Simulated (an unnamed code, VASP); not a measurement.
One calculation of Cr2TeSe, two programs

```
CELL_PARAMETERS angstrom
3.96139 0.00000 0.00000
-1.98069 3.43066 0.00000
0.00000 0.00000 6.33777
ATOMIC_POSITIONS crystal
Te 0.00194 0.99984 0.50237
Se 0.34501 0.66805 0.99778
Cr 0.67216 0.33600 0.76701
Cr 0.66492 0.33178 0.23608
```

Change from the starting cell: atoms moved at random, drawn with an rms of 0.05 Å.

Alike in both runs: task single point; functional PBE; k mesh 8 × 8 × 4; occupations fermi-dirac, width 0.05 eV; collinear spin, ferromagnetic start.

|  | VASP | unnamed code |
| --- | --- | --- |
| version | VASP 6.6.1 | unnamed code |
| potentials or method | VASP PAW PBE potentials, release 64 (Te, Se, Cr_pv) | unnamed-code PAW |
| plane-wave cutoff (eV) | 520 | 420 |
| valence electrons in the cell | 36 | 60 |

|  | VASP | unnamed code | unnamed code less VASP |
| --- | --- | --- | --- |
| gap on the k mesh at the Fermi level (eV) | none | none | - |
| pressure (GPa) | -0.7 | -0.8 | -0.05 |
| largest component of the traceless stress (GPa) | 0.08 | 0.09 | +0.001 |
| rms of the force components (eV/Å) | 0.093 | 0.093 | -0.0003 |
| net moment per atom (μB) | 1.97 | 1.96 | -0.001 |
| size of the moment on the site where the two differ most (μB) | 3.66 | 3.57 | -0.085 |

Site moments also hang on the region over which each program counts them. Atom by atom the forces differ by 0.000 eV/Å (rms over components). A gap of «none» marks a metal or a gap that the smearing closes. The two sets of potentials don't hold the same shells in valence.

Caveats: only a ferromagnetic start was run, and an antiferromagnetic order may lie lower in energy. The runs have no spin-orbit coupling, so splittings on Te are missing.

Cost of the runs:

- unnamed code: 190 s of wall time on 2 threads of an Intel Xeon at 2.5 GHz (Skylake/Cascade Lake), started by `dft run input.yaml --threads 2 --pin off --max-ram 5120MiB --backend cpu --events-out ev --progress --plain --runs-dir out`.

Each run was timed once on a host shared with other jobs, which can slow it. A time includes anything else that the run computed. The unnamed code was a development build.
